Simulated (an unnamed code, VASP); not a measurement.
**Cross-check of SiO2 between VASP and the unnamed code**

Wanted: the spread between two codes on one cell, functional and k mesh. The cell is taken from a series of runs on this material, whose earlier steps may have relaxed, scaled, displaced or heated it; both programs get it as it stands.

Main program and level: unnamed code; plane waves, with VASP 6.6.1 beside it; PBEsol.

## Step 1: The starting structure

Symmetry: P6_422, No. 181, hexagonal system. The conventional cell has a = 5.081 Å, b = 5.081 Å, c = 5.559 Å, α = 90.00°, β = 90.00°, γ = 120.00°. Si has 4 O at 1.62 Å nearest. Nearest to O lie 2 Si at 1.62 Å. Farther neighbours and most contacts between anions are not listed.

Structure file:

```
Si O
1.0
     5.08150    0.00000    0.00000
    -2.54075    4.40071    0.00000
     0.00000    0.00000    5.55908
Si O
3 6
Direct
  0.00000 0.50000 0.33333
  0.50000 0.50000 0.66667
  0.50000 0.00000 0.00000
  0.58446 0.79223 0.83333
  0.79223 0.58446 0.50000
  0.79223 0.20777 0.16667
  0.41554 0.20777 0.83333
  0.20777 0.41554 0.50000
  0.20777 0.79223 0.16667
```

## Step 2: VASP: relaxation of cell and atoms, PBEsol

The relaxed volume is the usual yardstick between codes: in a stiff, nearly cubic crystal its relative difference is about their pressure difference at one cell divided by the bulk modulus.

Lines of VASP's logs that name or quote its potential files are left out.

Contents of INCAR:

```
SYSTEM = SiO2
PREC = Accurate
ENCUT = 600
EDIFF = 1E-07
NELM = 120
ISMEAR = 0
SIGMA = 0.01
LREAL = .FALSE.
ALGO = Normal
GGA = PS
NBANDS = 33
LORBIT = 11
LWAVE = .FALSE.
LCHARG = .FALSE.
ISIF = 3
IBRION = 2
NSW = 80
EDIFFG = -0.005
LASPH = .TRUE.
GGA_COMPAT = .FALSE.
NELMIN = 4
EFERMI = MIDGAP
KPAR = 2
```

Contents of POSCAR:

```
SiO2
1.0
    5.0815000000      0.0000000000      0.0000000000
   -2.5407500000      4.4007080000      0.0000000000
    0.0000000000      0.0000000000      5.5590830000
Si O
3 6
Direct
    0.0000000000      0.5000000000      0.3333333933
    0.5000000000      0.5000000000      0.6666666067
    0.5000000000      0.0000000000      0.0000000000
    0.5844639628      0.7922320681      0.8333333034
    0.7922319545      0.5844639090      0.4999999101
    0.7922320083      0.2077681591      0.1666666966
    0.4155361508      0.2077681591      0.8333333034
    0.2077680455      0.4155360910      0.4999999101
    0.2077681053      0.7922320681      0.1666666966
```

Contents of KPOINTS:

```
Automatic mesh
0
Gamma
6 6 4
0 0 0
```

Potentials, in the order of the species: Si and O (PBE family, release 64).

Run with:

```bash
$ mpirun -np 2 vasp_std
```

Numbers of over 12 decimals in the logs are rounded to 6 here.

The log of the run:

```text
[banner, memory and clock lines left out]
running    2 mpi-ranks, on    1 nodes
 distrk:  each k-point on    1 cores,    2 groups
 distr:  one band on    1 cores,    1 groups

 POSCAR found type information on POSCAR SiO
 POSCAR found :  2 types and       9 ions
|                                                                             |
|               ----> ADVICE to this user running VASP <----                  |
|                                                                             |
|     You enforced a specific xc type in the INCAR file but a different       |
|     [... a line on the potential file left out ...]
|     I HOPE YOU KNOW WHAT YOU ARE DOING!                                     |
|                                                                             |

 LDA part: xc-table for (Slater+PW92), standard interpolation
 POSCAR, INCAR and KPOINTS ok, starting setup
 FFT: planning ... GRIDC
 FFT: planning ... GRID_SOFT
 FFT: planning ... GRID
 WAVECAR not read
 entering main loop
       N       E                     dE             d eps       ncg     rms          rms(c)
DAV:   1     0.313019454218E+03    0.31302E+03   -0.26748E+04  1386   0.149E+03
DAV:   2    -0.601705638966E+02   -0.37319E+03   -0.35900E+03  1817   0.321E+02
DAV:   3    -0.827170870596E+02   -0.22547E+02   -0.22443E+02  1764   0.837E+01
DAV:   4    -0.829854332855E+02   -0.26835E+00   -0.26805E+00  1716   0.102E+01
DAV:   5    -0.829896616414E+02   -0.42284E-02   -0.42260E-02  1747   0.126E+00    0.249E+01
DAV:   6    -0.740878396669E+02    0.89018E+01   -0.33624E+01  1611   0.308E+01    0.122E+01
DAV:   7    -0.740079904000E+02    0.79849E-01   -0.86671E-01  1692   0.465E+00    0.445E+00
DAV:   8    -0.739738399171E+02    0.34150E-01   -0.43627E-02  1724   0.159E+00    0.158E+00
DAV:   9    -0.739795133625E+02   -0.56734E-02   -0.20317E-02  1604   0.104E+00    0.351E-01
DAV:  10    -0.739822164979E+02   -0.27031E-02   -0.48449E-03  1684   0.347E-01    0.106E-01
DAV:  11    -0.739821561138E+02    0.60384E-04   -0.13749E-03  1740   0.213E-01    0.288E-02
DAV:  12    -0.739821655159E+02   -0.94021E-05   -0.41684E-05  1700   0.377E-02    0.220E-02
DAV:  13    -0.739821695199E+02   -0.40040E-05   -0.24292E-05  1708   0.256E-02    0.381E-03
DAV:  14    -0.739821698849E+02   -0.36499E-06   -0.80463E-07  1732   0.522E-03    0.799E-04
DAV:  15    -0.739821698759E+02    0.89922E-08   -0.71469E-08  1220   0.150E-03
   1 F= -.73982170E+02 E0= -.73982170E+02  d E =-.739822E+02
[...]
2 F= -.73982137E+02 E0= -.73982137E+02  d E =0.325874E-04
[...]
3 F= -.73982269E+02 E0= -.73982269E+02  d E =-.994488E-04
[...]
4 F= -.73982297E+02 E0= -.73982297E+02  d E =-.274635E-04
 trial-energy change:   -0.000027  1 .order   -0.000027   -0.000034   -0.000021
 step:   2.4004(harm=  2.4004)  dis= 0.00118  next Energy=   -73.982315 (dE=-0.453E-04)
 bond charge predicted
       N       E                     dE             d eps       ncg     rms          rms(c)
DAV:   1    -0.739823233218E+02   -0.26485E-04   -0.20064E-02  1393   0.893E-01    0.458E-02
DAV:   2    -0.739823243337E+02   -0.10119E-05   -0.40473E-04  1739   0.119E-01    0.200E-02
DAV:   3    -0.739823168009E+02    0.75328E-05   -0.11113E-05  1699   0.228E-02    0.917E-03
DAV:   4    -0.739823149233E+02    0.18776E-05   -0.46120E-06  1732   0.146E-02    0.175E-03
DAV:   5    -0.739823148547E+02    0.68560E-07   -0.58190E-07  1625   0.469E-03
   5 F= -.73982315E+02 E0= -.73982315E+02  d E =-.455300E-04
 curvature:  -1.29 expect dE=-0.145E-06 dE for cont linesearch -0.445E-08
 trial: gam= 0.00643 g(F)=  0.189E-08 g(S)=  0.111E-06 ort = 0.374E-06 (trialstep = 0.119E+01)
 search vector abs. value=  0.119E-06
 reached required accuracy - stopping structural energy minimisation
```

OUTCAR, selected parts (step 2):

```text
ion  position               nearest neighbor table
   1  0.000  0.500  0.333-   5 1.62   8 1.62   6 1.62   9 1.62   2 3.14   2 3.14   3 3.14   3 3.14

  LATTYP: Found a hexagonal cell.
 ALAT       =     5.0815000000
 C/A-ratio  =     1.0939846502

 Subroutine GETGRP returns: Found 12 space group operations
 (whereof  4 operations were pure point group operations)

The static configuration has the point symmetry D_2 .
 The point group associated with its full space group is D_6 .

 Found     21 irreducible k-points:

   k-points           NKPTS =     21   k-points in BZ     NKDIM =     21   number of bands    NBANDS=     33

   dimension x,y,z NGX =    42 NGY =   42 NGZ =   48
   dimension x,y,z NGXF=    84 NGYF=   84 NGZF=   96

   ENCUT  =  600.0 eV  44.10 Ry    6.64 a.u.  10.15 10.15 11.10*2*pi/ulx,y,z

   NELECT =      48.0000    total number of electrons

 k-points in reciprocal lattice and weights: Automatic mesh
   0.00000000  0.00000000  0.00000000       0.007
   0.16666667  0.00000000  0.00000000       0.042
   0.33333333  0.00000000  0.00000000       0.042
   0.50000000  0.00000000  0.00000000       0.021
   0.16666667  0.16666667  0.00000000       0.042
   0.33333333  0.16666667  0.00000000       0.083
   0.33333333  0.33333333  0.00000000       0.014
   0.00000000  0.00000000  0.25000000       0.014
   0.16666667  0.00000000  0.25000000       0.083
[...]
0.33333333  0.16666667  0.50000000       0.083
   0.33333333  0.33333333  0.50000000       0.014

 average (electrostatic) potential at core
       1 -87.0237       2 -87.0237       3 -87.0237       4 -73.0924       5 -73.0924
       6 -73.0924       7 -73.0924       8 -73.0924       9 -73.0924

 E-fermi :   3.1227

 k-point     1 :       0.0000    0.0000    0.0000
  band No.  band energies     occupation
    ...
     20      -0.6334      2.00000
     21      -0.6334      2.00000
     22      -0.1076      2.00000
     23      -0.1076      2.00000
     24       0.1684      2.00000
     25       5.8939      0.00000
     26       9.1388      0.00000
     27       9.1388      0.00000
     28       9.3923      0.00000
     29       9.3923      0.00000
    ...

 k-point     2 :       0.1667    0.0000    0.0000
  band No.  band energies     occupation
    ...
     20      -0.7388      2.00000
     21      -0.6903      2.00000
     22      -0.0623      2.00000
     23      -0.0340      2.00000
     24       0.0841      2.00000
     25       6.2791      0.00000
     26       9.0443      0.00000
     27       9.2188      0.00000
     28       9.4934      0.00000
     29       9.6440      0.00000
    ...

 k-point     3 :       0.3333    0.0000    0.0000
  band No.  band energies     occupation
    ...
     20      -0.8377      2.00000
     21      -0.6850      2.00000
     22      -0.4789      2.00000
     23       0.0175      2.00000
     24       0.2708      2.00000
     25       7.1970      0.00000
     26       8.9655      0.00000
     27       9.5650      0.00000
     28       9.7136      0.00000
     29      10.0726      0.00000
    ...

  Total        0.0021022      0.0021022      0.0034382      0.0000000      0.0000000     -0.0000000
  in kB        0.0270519      0.0270519      0.0442439      0.0000000      0.0000000     -0.0000000
  external PRESSURE =       0.0327826 kB  Pullay stress =       0.0000000 kB

  energy-cutoff  :      600.00
  volume of cell :      124.51
      direct lattice vectors                 reciprocal lattice vectors
     5.082767409 -0.000000000  0.000000000     0.196743215  0.113589750 -0.000000000
    -2.541383704  4.401805608 -0.000000000     0.000000000  0.227179501  0.000000000
     0.000000000 -0.000000000  5.564900033    -0.000000000  0.000000000  0.179697747

 POSITION                                       TOTAL-FORCE (eV/Angst)
 -----------------------------------------------------------------------------------
     -1.27069      2.20090      1.85497         0.000000      0.000000     -0.000000
      1.27069      2.20090      3.70993        -0.000000      0.000000     -0.000000
      2.54138     -0.00000      0.00000         0.000000      0.000000     -0.000000
      0.95629      3.48665      4.63742         0.000070      0.000040     -0.000000
      2.54138      2.57149      2.78245        -0.000000      0.000081      0.000000
      3.49767      0.91516      0.92748         0.000070     -0.000040     -0.000000
      1.58510      0.91516      4.63742        -0.000070     -0.000040      0.000000
      0.00000      1.83031      2.78245        -0.000000     -0.000081      0.000000
     -0.95629      3.48665      0.92748        -0.000070      0.000040      0.000000
 -----------------------------------------------------------------------------------
    total drift:                               -0.000000     -0.002412      0.002509

  FREE ENERGIE OF THE ION-ELECTRON SYSTEM (eV)
  ---------------------------------------------------
  free  energy   TOTEN  =       -73.9823148547 eV

  energy  without entropy=      -73.9823148547  energy(sigma->0) =      -73.98231485

 reached required accuracy - stopping structural energy minimisation

 total charge
# of ion       s       p       d       tot
------------------------------------------
    1        0.641   1.000   0.000   1.641
    2        0.641   1.000   0.000   1.641
    3        0.641   1.000   0.000   1.641
    4        1.538   3.692   0.000   5.230
    5        1.538   3.692   0.000   5.230
    6        1.538   3.692   0.000   5.230
    7        1.538   3.692   0.000   5.230
    8        1.538   3.692   0.000   5.230
    9        1.538   3.692   0.000   5.230
--------------------------------------------------
tot         11.152  25.150   0.000  36.303

[... 3 further parts left out ...]
```

CONTCAR:

```
SiO2
   1.00000000000000
     5.0827674086339139   -0.0000000000000000    0.0000000000000000
    -2.5413837043169569    4.4018056080071410   -0.0000000000000000
     0.0000000000000000   -0.0000000000000000    5.5649000327185885
  Si              O
     3     6
Direct
     0.0000000000000000    0.5000000000000000    0.3333333933000020
     0.5000000000000000    0.5000000000000000    0.6666666066999980
     0.5000000000000000    0.0000000000000000    0.0000000000000000
     0.5841901942084895    0.7920951838042432    0.8333333034000034
     0.7920950702042409    0.5841901404084889    0.4999999101000014
     0.7920951240042414    0.2079050433957543    0.1666666965999966
     0.4158099193915128    0.2079050433957543    0.8333333034000034
     0.2079049297957591    0.4158098595915111    0.4999999101000014
     0.2079049895957537    0.7920951838042432    0.1666666965999966
```

(Continued in part 2 of 2.)

[Lines on the potential files, build, host, timing and source positions are cut from VASP's logs without a mark.]

[Logs are printed without paths, hosts, clocks, repeated set-up lines and the standing remarks that a program may print on its own settings, such as how far it seeks lower states.]

[Hosts, paths, dates, database ids (printed as entryN), source tags and the programs' standing remarks are cut or masked in the printed files.]

[VASP runs that did not converge can be left out without a line of their own.]
